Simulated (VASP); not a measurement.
Here is a VASP 6.6.1 calculation.

File INCAR:

```
ALGO     = Fast           # electronic algorithm
EDIFF    = 1E-7           # SCF threshold, eV
ENCUT    = 520            # plane-wave cutoff, eV
GGA      = PE             # functional
ISIF     = 2              # what is computed and relaxed
ISMEAR   = -1             # smearing method
LASPH    = T              # aspherical terms in the spheres
LCHARG   = F              # write CHGCAR
LREAL    = Auto         
LWAVE    = F              # write WAVECAR
NBANDS   = 91             # bands
NELM     = 100            # most SCF steps
PREC     = Accurate       # precision mode
SIGMA    = 0.1            # smearing width, eV
```

The input KPOINTS:

```
k-points
0
Gamma
  2 2 2
```

File POSCAR:

```
Zr7Ir8
1.0
    6.6917140000      0.0000000000      0.0000000000
    0.0000000000      6.6917140000      0.0000000000
    0.0000000000      0.0000000000      6.6917140000
Zr Ir
7 8
Direct
    0.2529683725      0.2478650462      0.2521738078
    0.2299125456      0.2472486122      0.7516430021
    0.2427020940      0.7491599312      0.7503058260
    0.7554786412      0.2535537233      0.2497118078
    0.7583040758      0.2478849216      0.7501055783
    0.3187045950      0.7482640471      0.2505020388
    0.7438665191      0.7476265423      0.7522316405
   -0.0067623930     -0.0206837889     -0.0190405627
    0.0194794637     -0.0213966108      0.4332274213
    0.0284109572      0.5193454173      0.0611130422
   -0.0058431965      0.5168438161      0.5206110124
    0.5049350585      0.0386344963      0.0038009694
    0.4929109343      0.0029316854      0.5411522369
    0.4903580757      0.4920438919     -0.0401544358
    0.5018824773      0.4619548893      0.5008636053
```

Potentials or basis: VASP PAW PBE potentials, release 64 (Zr_sv, Ir).

Run with:

```bash
$ cat potpaw_PBE.64/Zr_sv/POTCAR potpaw_PBE.64/Ir/POTCAR > POTCAR
$ mpirun -np 1 vasp_std > vasp.out
```

Predict the band gap on the k mesh.

none (metal or under the smearing width).

Estimate the largest force.

0.044 eV/Å.

Estimate the pressure.

-7.6 GPa.

Stress tensor (GPa, compression positive):
```
-7.46  0.13  0.15
 0.13 -6.78  0.52
 0.15  0.52 -8.55
```

Caveat: the k mesh is coarse (spacing up to 0.47 Å⁻¹), so the values aren't converged. The run has no spin-orbit coupling, so splittings on Ir are missing.

The PBE single point behind this (15 atoms in its input) took 19 min of wall time on one MPI rank of Intel Xeon 6975P-C (Granite Rapids). The host was shared, so the time is rough.
